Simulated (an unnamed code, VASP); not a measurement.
# Cross-check of Zn2CdPbSe4 between VASP and the unnamed code

Wanted: the spread between two codes on one cell, functional and k mesh. The cell is invented: As first built, before any earlier steps moved the atoms (in the runner's words): it takes the ZnCdSe2 structure with some of its atoms replaced by other elements, volume scaled by an estimate. It may not be a known or stable phase. The cell is taken from a series of VASP runs on this material, whose earlier steps may have relaxed, scaled or displaced it; both programs get it as it stands.

Main program and level: unnamed code; plane waves, with VASP 6.6.1 beside it; single point at PBE.

## 1. Starting point

It takes space group P-4m2 (No. 115, tetragonal). Conventional cell: a = 4.255 Å, b = 4.255 Å, c = 12.689 Å, α = 90.00°, β = 90.00°, γ = 90.00°. Pb has 4 Se at 2.96 Å nearest. Nearest to Cd lie 4 Se at 2.67 Å. Se has 2 Zn at 2.52 Å and 2 Pb at 2.96 Å nearest. Nearest to Se lie 2 Zn at 2.51 Å and 2 Cd at 2.67 Å. Nearest to Zn lie 4 Se at 2.51 to 2.52 Å. As first built, before any earlier steps moved the atoms (in the runner's words): sites of the ZnCdSe2 structure (space group 115) filled with other elements, volume scaled by an estimate. Farther neighbours and most contacts between anions are not listed.

## 2. The unnamed code: single point, PBE

The unnamed code runs on its default PAW (the set named soft_2) files.

A single point gives forces, pressure and levels at one fixed geometry, so differences don't come from the geometry; what else differs is listed under the comparison.

Contents of input.yaml:

```yaml
crystal:
  lattice:
    - [4.2551733556, 0.0, 0.0]
    - [0.0, 4.2551733556, 0.0]
    - [0.0, 0.0, 12.688721609]
  atoms:
    - { symbol: Pb, position: [0.0, 0.0, 0.0] }
    - { symbol: Cd, position: [0.0, 0.0, 0.5] }
    - { symbol: Se, position: [0.0, 0.5, 0.8382985083] }
    - { symbol: Se, position: [0.0, 0.5, 0.3726033265] }
    - { symbol: Se, position: [0.5, 0.0, 0.6273966735] }
    - { symbol: Se, position: [0.5, 0.0, 0.1617014917] }
    - { symbol: Zn, position: [0.5, 0.5, 0.7326001105] }
    - { symbol: Zn, position: [0.5, 0.5, 0.2673998895] }
hamiltonian:
  xc: pbe
  pseudopotentials: { kind: paw }
kpoints:
  mp_grid: { grid: [5, 5, 2] }
scf:
  occupations: { method: fermi_dirac, width: 0.05 }
  n_extra_bands: 6
output:
  forces: true
  stress: true
  eigenvalues: true
```

Run with:

```console
$ dft run input.yaml --threads 4 --pin off --max-ram 9216MiB --backend cpu --events-out ev --progress --plain --runs-dir out
```

Numbers of over 12 decimals in the logs are rounded to 6 here.

Log:

```text
scf.n_extra_bands = 6 over 61 filled bands (N_el = 122.0): the run solves 67 bands
Engine: dft, aarch64-unknown-linux-gnu
Pseudopotentials: kind: paw
Pseudopotential: Pb, paw, valence charge 14, recommended cutoff 420 eV (normal), Pb.paw
Pseudopotential: Cd, paw, valence charge 20, recommended cutoff 420 eV (normal), Cd.paw
Pseudopotential: Se, paw, valence charge 16, recommended cutoff 420 eV (normal), Se.paw
Pseudopotential: Zn, paw, valence charge 12, recommended cutoff 420 eV (normal), Zn.paw
Functional definition: PBE
  parameter kappa = 0.804
  parameter beta = 0.066725
  exchange = pbe_x(kappa = kappa, mu = beta*pi^2/3)
  correlation = pbe_c(beta = beta)
Crystal: 8 atoms, lattice volume = 229.748 Å³
Basis set: ecut = 420 eV, 4483 PW (Γ), exchange–correlation on 60×60×180 points (8 copies of the dense FFT grid, shifted against one another)
Bands: 67, of which v1, the nominal top of the filled ones, is band 61 counted from 1 (60 counted from 0)
Symmetry: 8 space group operations
Space group: P-4m2 (ITA 115), of the structure as read, at distance tolerance 6.1e-5 Å
k-points: 12 of 50
Non-local potential: Pb, projectors of the file, l = 0: 2, l = 1: 2, l = 2: 2, l = 3: 2
Non-local potential: Cd, projectors of the file, l = 0: 3, l = 1: 2, l = 2: 2, l = 3: 1
Non-local potential: Se, projectors of the file, l = 0: 2, l = 1: 2, l = 2: 3, l = 3: 1
Non-local potential: Zn, projectors of the file, l = 0: 2, l = 1: 2, l = 2: 3, l = 3: 1
PAW form: soft (Blöchl's): semilocal exchange-correlation on the pseudo side does not see the compensation charge
PAW one-centre angular grid: Pb, 590 points (default); XC on 64 Gauss nodes
PAW one-centre angular grid: Cd, 590 points (default); XC on 64 Gauss nodes
PAW one-centre angular grid: Se, 590 points (default); XC on 64 Gauss nodes
PAW one-centre angular grid: Zn, 590 points (default); XC on 64 Gauss nodes
Initial density: superposition of atomic densities (neutral atoms: chi_scale 0, normalization atom), corrected by the library's trained network
Initial wavefunctions: pseudopotential atomic-orbital guess
Functional: x = pbe(κ = 0.804, μ = 0.219515), c = pbe(β = 0.066725)
SCF iter   1: F=—  HF=-48679.715652 eV  |F-HF|=—  |Δ(HF+E_count)|=         —  Δρ=1.85e-3  dr2=7.07e-2  ethr=1.77e-3  ⟨swp⟩=6.1  Hψ=2918  notcnv=0
preconditioner: auto → Resta (q_TF=auto, 2.455 Å⁻¹)  ε∞=5.1  [insulator: Δε(μ)=1.009 eV  Ē_g=10.422 eV  σ=0.050 eV  W_gap=1.00  n_scr=56 (ndim 8)  ℏωp=21.1 eV  f_vac=0.169  D(μ)=0.00/eV (n_scr^D=0)  ε∞_Penn≈5.1]
SCF iter   2: F=—  HF=-48679.707619 eV  |F-HF|=—  |Δ(HF+E_count)|=   8.03e-3  Δρ=8.79e-4  dr2=8.42e-3  ethr=5.79e-5  ⟨swp⟩=1.4  Hψ=1006  notcnv=0
SCF iter   3: F=—  HF=-48679.706515 eV  |F-HF|=—  |Δ(HF+E_count)|=   1.10e-3  Δρ=3.45e-4  dr2=6.23e-4  ethr=6.90e-6  ⟨swp⟩=2.0  Hψ=938  notcnv=0
SCF iter   4: F=—  HF=-48679.706583 eV  |F-HF|=—  |Δ(HF+E_count)|=   6.77e-5  Δρ=2.18e-4  dr2=1.18e-4  ethr=5.10e-7  ⟨swp⟩=2.0  Hψ=1270  notcnv=0
SCF iter   5: F=—  HF=-48679.706583 eV  |F-HF|=—  |Δ(HF+E_count)|=   1.56e-7  Δρ=1.23e-4  dr2=3.48e-5  ethr=9.65e-8  ⟨swp⟩=2.0  Hψ=1477  notcnv=0
SCF iter   6: F=—  HF=-48679.706530 eV  |F-HF|=—  |Δ(HF+E_count)|=   5.25e-5  Δρ=4.57e-5  dr2=7.24e-6  ethr=2.85e-8  ⟨swp⟩=2.0  Hψ=1082  notcnv=0  defer=7
SCF iter   7: F=—  HF=-48679.706536 eV  |F-HF|=—  |Δ(HF+E_count)|=   5.67e-6  Δρ=1.62e-5  dr2=1.08e-6  ethr=5.93e-9  ⟨swp⟩=2.0  Hψ=1473  notcnv=0  defer=7
SCF iter   8: F=—  HF=-48679.706538 eV  |F-HF|=—  |Δ(HF+E_count)|=   1.92e-6  Δρ=5.36e-6  dr2=1.11e-7  ethr=8.87e-10  ⟨swp⟩=2.0  Hψ=1169  notcnv=0  defer=7
SCF iter   9: F=-48679.706538 eV  HF=-48679.706538 eV  |F-HF|=1.28e-8  |Δ(HF+E_count)|=   2.00e-7  Δρ=2.19e-6  dr2=1.45e-8  ethr=8.20e-11  ⟨swp⟩=8.2  Hψ=3402  notcnv=0
SCF 1 converged in 9 iterations: F = -48679.706538 eV  dr2 = 1.45e-8
  greatest PAW one-centre occupation: 1.000 electrons in one spin orbital (limit 2), on the Cd atom at site 1 (counted from 0), in its partial waves of l = 0
SCF converged after 9 iterations
Free energy (F): -48679.706538 eV
Harris-Foulkes:  -48679.706538 eV  (|F-HF|=1.28e-8)
Internal energy: -48679.706532 eV  (E = F + TS)
E sigma→0 (E₀):  -48679.706535 eV
Entropy (-TS):   -0.000006 eV (-0.001 meV/atom)
Fermi energy:    6.912814 eV
--- Per-component energies (eV) ---
  E_band       = -2226.382351
  E_kinetic    = 1526.292277
  E_local      = -20874.430849  (includes V_loc(G=0)·N_el)
  E_nonlocal   = -770.264637
  E_hartree    = 9766.383348
  E_xc         = -1087.085040
  E_vxc        = -848.148045  (∫ρ·V_xc dr)
  E_paw        = -25789.654981  (= ΣΔE_a)
  E_vpaw       = -792.600248  (= ΣTr[D̂ρ^β])
  E_aug_tail   = -0.003018  (compensation charges beyond the density's cutoff)
  E_ewald      = -11450.943632
  E_smearing   = -0.000006  (= −TS)
  E_closure    = 0.000000  (closes the sum)
  Σ components = -48679.706538   (vs F -48679.706538, Δ=0.00e0)
--- Forces (eV/Å), atoms counted from 1 ---
  atom   1  Pb    -0.00000000     0.00000000     0.00000000
  atom   2  Cd     0.00000000     0.00000000     0.00000000
  atom   3  Se     0.00000000     0.00000000    -0.01590354
  atom   4  Se     0.00000000     0.00000000     0.01590894
  atom   5  Se    -0.00000000     0.00000000    -0.01590894
  atom   6  Se    -0.00000000     0.00000000     0.01590354
  atom   7  Zn     0.00000000     0.00000000     0.00618070
  atom   8  Zn    -0.00000000     0.00000000    -0.00618070
  max |Σ_I F_I| component: 3.47e-18 eV/Å
--- Stress (GPa, compression-positive) ---
        0.093220       0.000000       0.000000
        0.000000       0.093220       0.000000
        0.000000       0.000000       0.084154
  P = ⅓ Tr σ = 0.0902 GPa (0.902 kbar)
--- Band table (eV; the first three rows and the last of 12) ---
  k-point 0: bands = [... 57 lower, 5.1830, 5.4275, 5.8931, 5.8931, 8.0884, 8.3688, 9.1566, 9.4990, ... 2 higher]
  k-point 1: bands = [... 57 lower, 5.4664, 5.6825, 5.6825, 6.3430, 7.3628, 8.8299, 8.9734, 9.4006, ... 2 higher]
  k-point 2: bands = [... 57 lower, 5.2218, 5.2479, 5.7994, 6.3092, 8.3333, 8.6764, 8.8100, 9.6540, ... 2 higher]
  k-point 11: bands = [... 57 lower, 4.2645, 4.3270, 4.4437, 6.0532, 8.0626, 8.1093, 9.8651, 9.8743, ... 2 higher]
```

Wall time 5.2 s (4 threads of Arm Neoverse V2, shared host); peak memory 0.75 GiB.

The column dr2 measures how far the density is from self-consistency, as an energy; F and HF (Harris–Foulkes) agree once it is small.

The run ends at a pressure of 0.09 GPa, with forces up to 0.016 eV/Å.

## 3. VASP: single point, PBE

The same cell, functional, mesh and smearing now go to VASP, with its own data sets and cutoff.

Lines of VASP's logs that name or quote its potential files are left out.

Contents of INCAR:

```
SYSTEM = Zn2CdPbSe4
PREC = Accurate
ENCUT = 400
EDIFF = 1E-06
NELM = 100
ISMEAR = -1
SIGMA = 0.05
LREAL = .FALSE.
ALGO = Normal
GGA = PE
LORBIT = 11
LWAVE = .FALSE.
LCHARG = .TRUE.
ISIF = 2
LELF = .TRUE.
LVHAR = .TRUE.
```

Contents of POSCAR:

```
Zn2CdPbSe4
1.0
    4.2551733556      0.0000000000      0.0000000000
    0.0000000000      4.2551733556      0.0000000000
    0.0000000000      0.0000000000     12.6887216090
Pb Cd Se Zn
1 1 4 2
Direct
    0.0000000000      0.0000000000      0.0000000000
    0.0000000000      0.0000000000      0.5000000000
    0.0000000000      0.5000000000      0.8382985083
    0.0000000000      0.5000000000      0.3726033265
    0.5000000000      0.0000000000      0.6273966735
    0.5000000000      0.0000000000      0.1617014917
    0.5000000000      0.5000000000      0.7326001105
    0.5000000000      0.5000000000      0.2673998895
```

Contents of KPOINTS:

```
Automatic mesh
0
Gamma
5 5 2
0 0 0
```

PAW data sets: Pb_d, Cd, Se and Zn (PBE family, release 64).

Run with:

```console
$ mpirun -np 4 vasp_std
```

Log:

```text
[banner, memory and clock lines left out]
running    4 mpi-ranks, on    1 nodes
 distrk:  each k-point on    4 cores,    1 groups
 distr:  one band on    1 cores,    4 groups

 POSCAR found type information on POSCAR PbCdSeZn
 POSCAR found :  4 types and       8 ions
 LDA part: xc-table for (Slater+PW92), standard interpolation
 POSCAR, INCAR and KPOINTS ok, starting setup
 FFT: planning ... GRIDC
 FFT: planning ... GRID_SOFT
 FFT: planning ... GRID
 WAVECAR not read
 entering main loop
       N       E                     dE             d eps       ncg     rms          rms(c)
DAV:   1     0.579812604556E+03    0.57981E+03   -0.28715E+04  1056   0.142E+03
DAV:   2     0.445096900349E+02   -0.53530E+03   -0.52216E+03  1080   0.381E+02
DAV:   3    -0.232669662608E+02   -0.67777E+02   -0.66247E+02  1280   0.143E+02
DAV:   4    -0.263938091754E+02   -0.31268E+01   -0.31105E+01  1176   0.313E+01
DAV:   5    -0.264973095661E+02   -0.10350E+00   -0.10339E+00  1384   0.617E+00    0.885E+00
DAV:   6    -0.249959710925E+02    0.15013E+01   -0.32944E+00  1612   0.247E+01    0.667E+00
DAV:   7    -0.249751284241E+02    0.20843E-01   -0.19906E+00  1160   0.624E+00    0.282E+00
DAV:   8    -0.249687679819E+02    0.63604E-02   -0.16812E-01  1184   0.336E+00    0.603E-01
DAV:   9    -0.249695684522E+02   -0.80047E-03   -0.17108E-02  1228   0.127E+00    0.217E-01
DAV:  10    -0.249705664999E+02   -0.99805E-03   -0.25669E-03  1204   0.301E-01    0.105E-01
DAV:  11    -0.249711438646E+02   -0.57736E-03   -0.57419E-04  1172   0.168E-01    0.384E-02
DAV:  12    -0.249712731885E+02   -0.12932E-03   -0.22463E-04  1236   0.136E-01    0.115E-02
DAV:  13    -0.249712804613E+02   -0.72728E-05   -0.30033E-05  1264   0.478E-02    0.590E-03
DAV:  14    -0.249712871892E+02   -0.67279E-05   -0.15130E-05  1160   0.154E-02    0.282E-03
DAV:  15    -0.249712872374E+02   -0.48231E-07   -0.17620E-06   936   0.121E-02
   1 F= -.24971287E+02 E0= -.24971284E+02  d E =-.560249E-05
```

Parts of OUTCAR (step 3):

```text
ion  position               nearest neighbor table
   1  0.000  0.000  0.000-   3 2.96   6 2.96   3 2.96   6 2.96
   2  0.000  0.000  0.500-   4 2.67   5 2.67   4 2.67   5 2.67
   3  0.000  0.500  0.838-   7 2.52   7 2.52   1 2.96   1 2.96
   4  0.000  0.500  0.373-   8 2.51   8 2.51   2 2.67   2 2.67
   5  0.500  0.000  0.627-   7 2.51   7 2.51   2 2.67   2 2.67
   6  0.500  0.000  0.162-   8 2.52   8 2.52   1 2.96   1 2.96
   7  0.500  0.500  0.733-   5 2.51   5 2.51   3 2.52   3 2.52
   8  0.500  0.500  0.267-   4 2.51   4 2.51   6 2.52   6 2.52

  LATTYP: Found a simple tetragonal cell.
 ALAT       =     4.2551733556
 C/A-ratio  =     2.9819517441

 Subroutine GETGRP returns: Found  8 space group operations
 (whereof  8 operations were pure point group operations)

The static configuration has the point symmetry D_2d.

 Found     12 irreducible k-points:

   k-points           NKPTS =     12   k-points in BZ     NKDIM =     12   number of bands    NBANDS=     44

   dimension x,y,z NGX =    28 NGY =   28 NGZ =   84
   dimension x,y,z NGXF=    56 NGYF=   56 NGZF=  168

   ENCUT  =  400.0 eV  29.40 Ry    5.42 a.u.   6.94  6.94 20.69*2*pi/ulx,y,z

   NELECT =      74.0000    total number of electrons

 k-points in reciprocal lattice and weights: Automatic mesh
   0.00000000  0.00000000  0.00000000       0.020
   0.20000000  0.00000000  0.00000000       0.080
   0.40000000  0.00000000  0.00000000       0.080
   0.20000000  0.20000000  0.00000000       0.080
   0.40000000  0.20000000  0.00000000       0.160
   0.40000000  0.40000000  0.00000000       0.080
   0.00000000  0.00000000  0.50000000       0.020
   0.20000000  0.00000000  0.50000000       0.080
   0.40000000  0.00000000  0.50000000       0.080
   0.20000000  0.20000000  0.50000000       0.080
   0.40000000  0.20000000  0.50000000       0.160
   0.40000000  0.40000000  0.50000000       0.080

 average (electrostatic) potential at core
       1 -95.4380       2 -39.4628       3 -55.8518       4 -55.9994       5 -55.9994
       6 -55.8518       7 -37.2236       8 -37.2236

 E-fermi :   2.2765

 k-point     1 :       0.0000    0.0000    0.0000
  band No.  band energies     occupation
    ...
     33       0.5159      2.00000
     34       0.5442      2.00000
     35       0.7917      2.00000
     36       1.2590      2.00000
     37       1.2590      2.00000
     38       3.4506      0.00000
     39       3.7334      0.00000
     40       4.5171      0.00000
     41       4.8610      0.00000
     42       4.9002      0.00000
    ...

 k-point     2 :       0.2000    0.0000    0.0000
  band No.  band energies     occupation
    ...
     33       0.0688      2.00000
     34       0.5871      2.00000
     35       0.6118      2.00000
     36       1.1653      2.00000
     37       1.6727      1.99999
     38       3.6965      0.00000
     39       4.0411      0.00000
     40       4.1718      0.00000
     41       5.0142      0.00000
     42       5.2023      0.00000
    ...

 k-point     3 :       0.4000    0.0000    0.0000
  band No.  band energies     occupation
    ...
     33       0.2882      2.00000
     34       0.2917      2.00000
     35       0.6663      2.00000
     36       0.8771      2.00000
     37       1.2195      2.00000
     38       3.0284      0.00000
     39       4.3582      0.00000
     40       4.6086      0.00000
     41       5.0453      0.00000
     42       5.3451      0.00000
    ...

  Total        0.0597301      0.0597301      0.0369842      0.0000000      0.0000000      0.0000000
  in kB        0.4165350      0.4165350      0.2579139      0.0000000      0.0000000      0.0000000
  external PRESSURE =       0.3636613 kB  Pullay stress =       0.0000000 kB

  energy-cutoff  :      400.00
  volume of cell :      229.75
      direct lattice vectors                 reciprocal lattice vectors
     4.255173356  0.000000000  0.000000000     0.235008052  0.000000000  0.000000000
     0.000000000  4.255173356  0.000000000     0.000000000  0.235008052  0.000000000
     0.000000000  0.000000000 12.688721609     0.000000000  0.000000000  0.078810146

 POSITION                                       TOTAL-FORCE (eV/Angst)
 -----------------------------------------------------------------------------------
      0.00000      0.00000      0.00000         0.000000     -0.000000      0.000000
      0.00000      0.00000      6.34436        -0.000000      0.000000      0.000000
      0.00000      2.12759     10.63694         0.000000      0.000000     -0.001296
      0.00000      2.12759      4.72786         0.000000      0.000000      0.000947
      2.12759      0.00000      7.96086         0.000000     -0.000000     -0.000947
      2.12759      0.00000      2.05179         0.000000      0.000000      0.001296
      2.12759      2.12759      9.29576         0.000000      0.000000      0.008265
      2.12759      2.12759      3.39296         0.000000     -0.000000     -0.008265
 -----------------------------------------------------------------------------------
    total drift:                                0.000000      0.000000      0.000000

  FREE ENERGIE OF THE ION-ELECTRON SYSTEM (eV)
  ---------------------------------------------------
  free  energy   TOTEN  =       -24.9712872374 eV

  energy  without entropy=      -24.9712816349  energy(sigma->0) =      -24.97128444

 total charge
# of ion       s       p       d       tot
------------------------------------------
    1        1.485   0.569   9.826  11.880
    2        0.442   0.296   9.548  10.286
    3        1.454   2.364   0.018   3.836
    4        1.444   2.379   0.022   3.845
    5        1.444   2.379   0.022   3.845
    6        1.454   2.364   0.018   3.836
    7        0.518   0.384   9.781  10.682
    8        0.518   0.384   9.781  10.682
--------------------------------------------------
tot          8.758  11.119  39.016  58.893

[... 3 further parts left out ...]
```

The run ends at a pressure of 0.04 GPa, with forces up to 0.0083 eV/Å.

## 4. Differences

Known differences besides the potentials themselves: the data sets hold 122 valence electrons in the unnamed code (default PAW (the set named soft_2) files) and 74 in VASP; the cutoff is 420 eV in the unnamed code and 400 eV in VASP; VASP leaves aspherical gradient terms in its spheres out (LASPH is not set), the unnamed code keeps them. Total energies have different zeros and are not compared.

Compared:

```tsv
quantity	unnamed code	VASP	difference
pressure (GPa)	0.09	0.04	+0.05
gap on the k mesh (eV)	1.004	1.006	-0.002
```

At this near-relaxed geometry the largest component of a force difference is 15 meV/Å. A gap on the mesh is an upper bound, since the band edges may lie between its points; neither run holds spin-orbit coupling, which can move the band edges of a compound of Pb. The unnamed code's pressure holds a Pulay correction of 0.03 GPa; VASP's holds none.

## 5. What came out

| Property | Result |
| --- | --- |
| difference in gap on the k mesh (single point, PBE) | -0.0016 eV |
| r.m.s. force difference (single point, PBE) | 6.1 meV/Å |

In words: The r.m.s. force difference is 6.1 meV/Å (single point, PBE), within the 12 meV/Å picked in this series as the mark of a large difference. How closely two codes agree says nothing of how well the functional describes the real material.

[Lines on the potential files, build, host, timing and source positions are cut from VASP's logs without a mark.]

[Logs are printed without paths, hosts, clocks, repeated set-up lines and the standing remarks that a program may print on its own settings, such as how far it seeks lower states.]

[Hosts, paths, dates, database ids (printed as entryN), source tags and the programs' standing remarks are cut or masked in the printed files.]
